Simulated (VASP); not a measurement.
# SbPb (Fm-3m) in VASP: a series of runs

One crystal, SbPb, is run at these levels: r2SCAN; tasks: single point.

All numbers are computed with VASP 6.6.1; they aren't measurements. Logs are shortened: lines on timing, memory, paths and dates and some standing lists are left out, and cuts for length are marked.

### 1 The structure

It takes space group Fm-3m (No. 225, cubic). Conventional cell: a = 6.322 Å, b = 6.322 Å, c = 6.322 Å, α = 90.00°, β = 90.00°, γ = 90.00°. Around Pb (site symmetry m-3m) lie 6 Sb at 3.16 Å. Around Sb (site symmetry m-3m) lie 6 Pb at 3.16 Å.

The cell comes from a database or a generator and needn't be the stable form of this composition.

### 2 Single point, r2SCAN

Input file POSCAR:

```
SbPb
1.0
    0.0000000000      3.1612433100      3.1612433100
    3.1612433100      0.0000000000      3.1612433100
    3.1612433100      3.1612433100      0.0000000000
Pb Sb
1 1
Direct
    0.0000000000      0.0000000000      0.0000000000
    0.5000000000      0.5000000000      0.5000000000
```

Input file INCAR.step1:

```
SYSTEM = SbPb
ALGO = Normal ; EDIFF = 1E-4
ENCUT = 520 ; GGA = PE
ISMEAR = -1 ; LASPH = .TRUE.
LCHARG = .FALSE. ; LREAL = .FALSE.
LWAVE = .TRUE. ; NBANDS = 16
NELM = 100 ; PREC = Accurate
SIGMA = 0.05
```

Input file INCAR.step2:

```
SYSTEM = SbPb
ALGO = Normal ; EDIFF = 1E-7
ENCUT = 520 ; ISIF = 2
ISMEAR = -1 ; ISTART = 1
LASPH = .TRUE. ; LCHARG = .TRUE.
LELF = .TRUE. ; LMIXTAU = .TRUE.
LREAL = .FALSE. ; LVHAR = .TRUE.
LWAVE = .FALSE. ; METAGGA = R2SCAN
NBANDS = 16 ; NELM = 100
PREC = Accurate ; SIGMA = 0.05
```

Input file KPOINTS:

```
k-points
0
G
  6 6 6
  0 0 0
```

Potentials or basis: VASP PAW PBE potentials, release 64 (Pb_d, Sb).

On the command line:

```console
$ cat potpaw_PBE.64/Pb_d/POTCAR potpaw_PBE.64/Sb/POTCAR > POTCAR
$ cp INCAR.step1 INCAR
$ mpirun -np 1 vasp_std > vasp.out
$ cp INCAR.step2 INCAR
$ mpirun -np 1 vasp_std > vasp.out
```

OUTCAR:

```text
SYSTEM = SbPb
   EDIFF = 1E-7
   ENCUT = 520
   ISIF = 2
   ISMEAR = -1
   ISTART = 1
   LASPH = .TRUE.
   LREAL = .FALSE.
   METAGGA = R2SCAN
   NELM = 100
   PREC = Accurate

 ion  position               nearest neighbor table
   1  0.000  0.000  0.000-   2 3.16   2 3.16   2 3.16   2 3.16   2 3.16   2 3.16
   2  0.500  0.500  0.500-   1 3.16   1 3.16   1 3.16   1 3.16   1 3.16   1 3.16

  LATTYP: Found a face centered cubic cell.
 ALAT       =     6.3224866200

  Lattice vectors:

 A1 = (   0.0000000000,   3.1612433100,   3.1612433100)
 A2 = (   3.1612433100,   0.0000000000,   3.1612433100)
 A3 = (   3.1612433100,   3.1612433100,   0.0000000000)

Analysis of symmetry for initial positions (statically):
=====================================================================
 Subroutine PRICEL returns:
 Original cell was already a primitive cell.

 Routine SETGRP: Setting up the symmetry group for a
 face centered cubic supercell.

 Subroutine GETGRP returns: Found 48 space group operations
 (whereof 48 operations were pure point group operations)
 out of a pool of 48 trial point group operations.

The static configuration has the point symmetry O_h .

Analysis of symmetry for dynamics (positions and initial velocities):
=====================================================================
 Subroutine PRICEL returns:
 Original cell was already a primitive cell.

 Routine SETGRP: Setting up the symmetry group for a
 face centered cubic supercell.

 Subroutine GETGRP returns: Found 48 space group operations
 (whereof 48 operations were pure point group operations)
 out of a pool of 48 trial point group operations.

The dynamic configuration has the point symmetry O_h .

 Subroutine INISYM returns: Found 48 space group operations
 (whereof 48 operations are pure point group operations),
 and found     1 'primitive' translations

----------------------------------------------------------------------------------------

                                     Primitive cell

  volume of cell :      63.1835

  direct lattice vectors                    reciprocal lattice vectors
     0.000000000  3.161243310  3.161243310    -0.158165617  0.158165617  0.158165617
     3.161243310  0.000000000  3.161243310     0.158165617 -0.158165617  0.158165617
     3.161243310  3.161243310  0.000000000     0.158165617  0.158165617 -0.158165617

  length of vectors
     4.470673163  4.470673163  4.470673163     0.273950885  0.273950885  0.273950885

  position of ions in fractional coordinates (direct lattice)
     0.000000000  0.000000000  0.000000000
     0.500000000  0.500000000  0.500000000

  ion indices of the primitive-cell ions
   primitive index   ion index
                 1           1
                 2           2

----------------------------------------------------------------------------------------

 KPOINTS: k-points

Automatic generation of k-mesh.
 Grid dimensions read from file:
 generate k-points for:    6    6    6

 Generating k-lattice:

  Cartesian coordinates                     Fractional coordinates (reciprocal lattice)
    -0.026360936  0.026360936  0.026360936     0.166666667  0.000000000  0.000000000
     0.026360936 -0.026360936  0.026360936     0.000000000  0.166666667  0.000000000
     0.026360936  0.026360936 -0.026360936     0.000000000  0.000000000  0.166666667

  Length of vectors
     0.045658481  0.045658481  0.045658481

  Shift w.r.t. Gamma in fractional coordinates (k-lattice)
     0.000000000  0.000000000  0.000000000

 Subroutine IBZKPT returns following result:
 ===========================================

 Found     16 irreducible k-points:

 Following reciprocal coordinates:
            Coordinates               Weight
  0.000000  0.000000  0.000000      1.000000
  0.166667  0.000000  0.000000      8.000000
  0.333333  0.000000  0.000000      8.000000
  0.500000  0.000000  0.000000      4.000000
  0.166667  0.166667  0.000000      6.000000
  0.333333  0.166667  0.000000     24.000000
[... 8 lines left out ...]
 -0.333333  0.333333  0.166667     24.000000
 -0.333333  0.500000  0.166667     12.000000
   k-points           NKPTS =     16   k-points in BZ     NKDIM =     16   number of bands    NBANDS=     16
   number of dos      NEDOS =    301   number of ions     NIONS =      2
   total plane-waves  NPLWV =  46656
   dimension x,y,z NGX =    36 NGY =   36 NGZ =   36
   dimension x,y,z NGXF=    72 NGYF=   72 NGZF=   72
   ions per type =               1   1
   NGX,Y,Z   is equivalent  to a cutoff of  13.39, 13.39, 13.39 a.u.
   NGXF,Y,Z  is equivalent  to a cutoff of  26.77, 26.77, 26.77 a.u.
 SYSTEM =  SbPb
   PREC   = accura    normal or accurate (medium, high low for compatibility)
   ISTART =      1    job   : 0-new  1-cont  2-samecut
   ICHARG =      0    charge: 1-file 2-atom 10-const
   ISPIN  =      1    spin polarized calculation?
   LNONCOLLINEAR =      F non collinear calculations
   LSORBIT =      F    spin-orbit coupling
   LASPH  =      T    aspherical Exc in radial PAW
   ENCUT  =  520.0 eV  38.22 Ry    6.18 a.u.   8.31  8.31  8.31*2*pi/ulx,y,z
   NELM   =    100;   NELMIN=  2; NELMDL=  0     # of ELM steps
   EDIFF  = 0.1E-06   stopping-criterion for ELM
   LREAL  =      F    real-space projection
   EDIFFG = 0.1E-05   stopping-criterion for IOM
   NSW    =      0    number of steps for IOM
   IBRION =     -1    ionic relax: 0-MD 1-quasi-New 2-CG
   NFREE  =      0    steps in history (QN), initial steepest desc. (CG)
   ISIF   =      2    stress and relaxation
   ISYM   =      2    0-nonsym 1-usesym 2-fastsym
   POTIM  = 0.5000    time-step for ionic-motion
   TEBEG  =    0.0;   TEEND  =   0.0 temperature during run
   PSTRESS=    0.0 pullay stress
   NELECT =      19.0000    total number of electrons
   NUPDOWN=      -1.0000    fix difference up-down
   EMIN   =  10.00;   EMAX   =-10.00  energy-range for DOS
   EFERMI =   0.00;   METHOD = LEGACY
   ISMEAR =    -1;   SIGMA  =   0.05  broadening in eV -4-tet -1-fermi 0-gaus
   EFERMI_NEDOS =   21; number of points for ismear=-14 and -15
   IALGO  =     38    algorithm
   IMIX   =      4    mixing-type and parameters
     AMIX     =   0.40;   BMIX     =  1.00
     AMIX_MAG =   1.60;   BMIX_MAG =  1.00
  volume/ion in A,a.u.               =      31.59       213.19
  Fermi-wavevector in a.u.,A,eV,Ry     =   1.096793  2.072639 16.367203  1.202955
  Thomas-Fermi vector in A             =   2.233142
   LORBIT       =      0    0 simple, 1 ext, 2 COOP (PROOUT), +10 PAW based schemes
   METAGGA = R2SCAN    functional components
   LHFCALC =     F    Hartree Fock is set to
   AEXX    =    0.0000 exact exchange contribution
   IVDW    =     0    specifies the selected vdW correction
   LEPSILON=     F    determine dielectric tensor
   LRPA    =     F    only Hartree local field effects (RPA)
 non-spin polarized calculation
  energy-cutoff  :      520.00
  volume of cell :       63.18
 maximum number of plane-waves:      1724
 NGX is ok and might be reduce to    36
   NGX = 17   NGY = 17   NGZ = 17

 number of electron      18.9999998 magnetization

 Free energy of the ion-electron system (eV)
  ---------------------------------------------------
  ext. energy  EPLUGINS =         0.00000000
  ---------------------------------------------------
  free energy    TOTEN  =       -81.91362648 eV

  energy without entropy =      -81.90545008  energy(sigma->0) =      -81.90953828

 E-fermi :   6.0939     XC(G=0): -10.1949

 val. band max:        5.9825713751   @ k =   0.5000   0.3333   0.1667
 cond. band min:       6.1824585780   @ k =   0.1667   0.0000   0.0000
 fundamental gap:      0.1998872029
 Fermi energy:         6.0938641326

 k-point     1 :       0.0000    0.0000    0.0000
  band No.  band energies     occupation
      1     -11.1300      2.00000
      2     -11.1300      2.00000
      3     -11.1031      2.00000
      4     -11.1031      2.00000
      5     -11.1031      2.00000
      6      -5.8838      2.00000
[... 8 lines left out ...]
     15      12.4913      0.00000
     16      12.4913      0.00000

 k-point     2 :       0.1667    0.0000    0.0000
  band No.  band energies     occupation
      1     -11.1350      2.00000
      2     -11.1350      2.00000
      3     -11.1024      2.00000
      4     -11.0981      2.00000
      5     -11.0981      2.00000
      6      -5.5711      2.00000
[... 8 lines left out ...]
     15      13.0476      0.00000
     16      13.0476      0.00000

 k-point     3 :       0.3333    0.0000    0.0000
  band No.  band energies     occupation
      1     -11.1466      2.00000
      2     -11.1466      2.00000
      3     -11.1013      2.00000
      4     -11.0866      2.00000
      5     -11.0866      2.00000
      6      -4.6455      2.00000
[... 8 lines left out ...]
     15      14.5537      0.00000
     16      14.5537      0.00000

 k-point     4 :       0.5000    0.0000    0.0000
  band No.  band energies     occupation
      1     -11.1527      2.00000
      2     -11.1527      2.00000
      3     -11.1010      2.00000
      4     -11.0805      2.00000
      5     -11.0805      2.00000
      6      -3.3374      2.00000
[... 8 lines left out ...]
     15      16.2795      0.00000
     16      16.2795      0.00000
[... 172 lines left out ...]
 k-point    14 :       0.5000    0.3333    0.1667
  band No.  band energies     occupation
      1     -11.1753      2.00000
      2     -11.1336      2.00000
      3     -11.1032      2.00000
      4     -11.0828      2.00000
      5     -11.0772      2.00000
      6      -3.8981      2.00000
[... 8 lines left out ...]
     15      15.9356      0.00000
     16      15.9975      0.00000

 k-point    15 :      -0.3333    0.3333    0.1667
  band No.  band energies     occupation
      1     -11.1781      2.00000
      2     -11.1386      2.00000
      3     -11.0939      2.00000
      4     -11.0903      2.00000
      5     -11.0722      2.00000
      6      -2.8084      2.00000
[... 8 lines left out ...]
     15      13.6998      0.00000
     16      17.3471      0.00000

 k-point    16 :      -0.3333    0.5000    0.1667
  band No.  band energies     occupation
      1     -11.1943      2.00000
      2     -11.1281      2.00000
      3     -11.1052      2.00000
      4     -11.0805      2.00000
      5     -11.0673      2.00000
      6      -2.9187      2.00000
[... 8 lines left out ...]
     15      15.2848      0.00000
     16      18.2172      0.00000

------------------------ aborting loop because EDIFF is reached ----------------------------------------

  FORCE on cell =-STRESS in cart. coord.  units (eV):
  Direction    XX          YY          ZZ          XY          YZ          ZX
  --------------------------------------------------------------------------------------
  -------------------------------------------------------------------------------------
  Total       -0.0529606     -0.0529606     -0.0529606      0.0000000      0.0000000     -0.0000000
  in kB       -1.3429502     -1.3429502     -1.3429502      0.0000000      0.0000000     -0.0000000
  external PRESSURE =      -1.3429502 kB  Pullay stress =       0.0000000 kB

 VOLUME and BASIS-vectors are now :
 -----------------------------------------------------------------------------
  energy-cutoff  :      520.00
  volume of cell :       63.18
      direct lattice vectors                 reciprocal lattice vectors
     0.000000000  3.161243310  3.161243310    -0.158165617  0.158165617  0.158165617
     3.161243310  0.000000000  3.161243310     0.158165617 -0.158165617  0.158165617
     3.161243310  3.161243310  0.000000000     0.158165617  0.158165617 -0.158165617

 POSITION                                       TOTAL-FORCE (eV/Angst)
 -----------------------------------------------------------------------------------
      0.00000      0.00000      0.00000         0.000000      0.000000     -0.000000
      3.16124      3.16124      3.16124        -0.000000     -0.000000      0.000000
 -----------------------------------------------------------------------------------
    total drift:                               -0.000000      0.000000      0.000000

  FREE ENERGIE OF THE ION-ELECTRON SYSTEM (eV)
  ---------------------------------------------------
  free  energy   TOTEN  =       -81.9136264812 eV

  energy  without entropy=      -81.9054500755  energy(sigma->0) =      -81.90953828
```

Run time: 93 s. Hardware: 1 thread of Intel Xeon Platinum 8375C at 2.90GHz (Ice Lake), shared host; peak memory 0.21 GiB.

Results:

| Quantity | Value |
| --- | --- |
| Free energy | -81.9136 eV |
| Pressure | -0.1 GPa |
| Band gap on the k mesh | none (metal or under the smearing width) |

Caveat: the PAW data sets were made with another functional, which shifts forces and pressure a little. Spin-orbit coupling is left out, which matters for the levels of Pb, Sb.

### 3 Single point, r2SCAN

POSCAR is that of step 2.

Input file INCAR.step1:

```
SYSTEM = SbPb
PREC = Accurate
ENCUT = 520
ISMEAR = -1
SIGMA = 0.01
LREAL = .FALSE.
LASPH = .TRUE.
NELM = 100
NBANDS = 16
GGA = PE
ALGO = Normal
EDIFF = 1E-4
LWAVE = .TRUE.
LCHARG = .FALSE.
```

Input file INCAR.step2:

```
SYSTEM = SbPb
PREC = Accurate
ENCUT = 520
EDIFF = 1E-6
ISMEAR = -1
SIGMA = 0.01
LREAL = .FALSE.
LASPH = .TRUE.
NELM = 100
ALGO = Normal
ISIF = 2
LWAVE = .FALSE.
LCHARG = .TRUE.
METAGGA = R2SCAN
LMIXTAU = .TRUE.
LELF = .TRUE.
LVHAR = .TRUE.
NBANDS = 16
ISTART = 1
```

Input file KPOINTS:

```
regular mesh
0
G
  6 6 6
  0 0 0
```

Potentials or basis: VASP PAW PBE potentials, release 64 (Pb_d, Sb).

On the command line:

```console
$ cat potpaw_PBE.64/Pb_d/POTCAR potpaw_PBE.64/Sb/POTCAR > POTCAR
$ cp INCAR.step1 INCAR
$ mpirun -np 1 vasp_std > vasp.out
$ cp INCAR.step2 INCAR
$ mpirun -np 1 vasp_std > vasp.out
```

Wall time 85 s (1 thread of Intel Xeon Platinum 8375C at 2.90GHz (Ice Lake), shared host); peak memory 0.21 GiB.

It converged, with:

```yaml
Free_energy: -81.9098 eV
Pressure: -0.2 GPa
Band_gap_on_the_k_mesh: none (metal or under the smearing width)
```

Levels at points of the mesh, in eV from the Fermi level:
```
           k point  band 8  band 9  band 10  band 11  band 12  band 13
(0.00, 0.00, 0.00)   -0.53   -0.53    -0.53     5.07     5.07     5.07
(0.50, 0.00, 0.00)    0.26    0.26     1.23     1.54     1.54     1.79
(0.50, 0.50, 0.00)   -4.55   -2.46    -2.46     3.69     7.19     7.19
```

Caveat: the PAW data sets were made with another functional, which shifts forces and pressure a little. The run has no spin-orbit coupling, so splittings on Pb, Sb are missing.
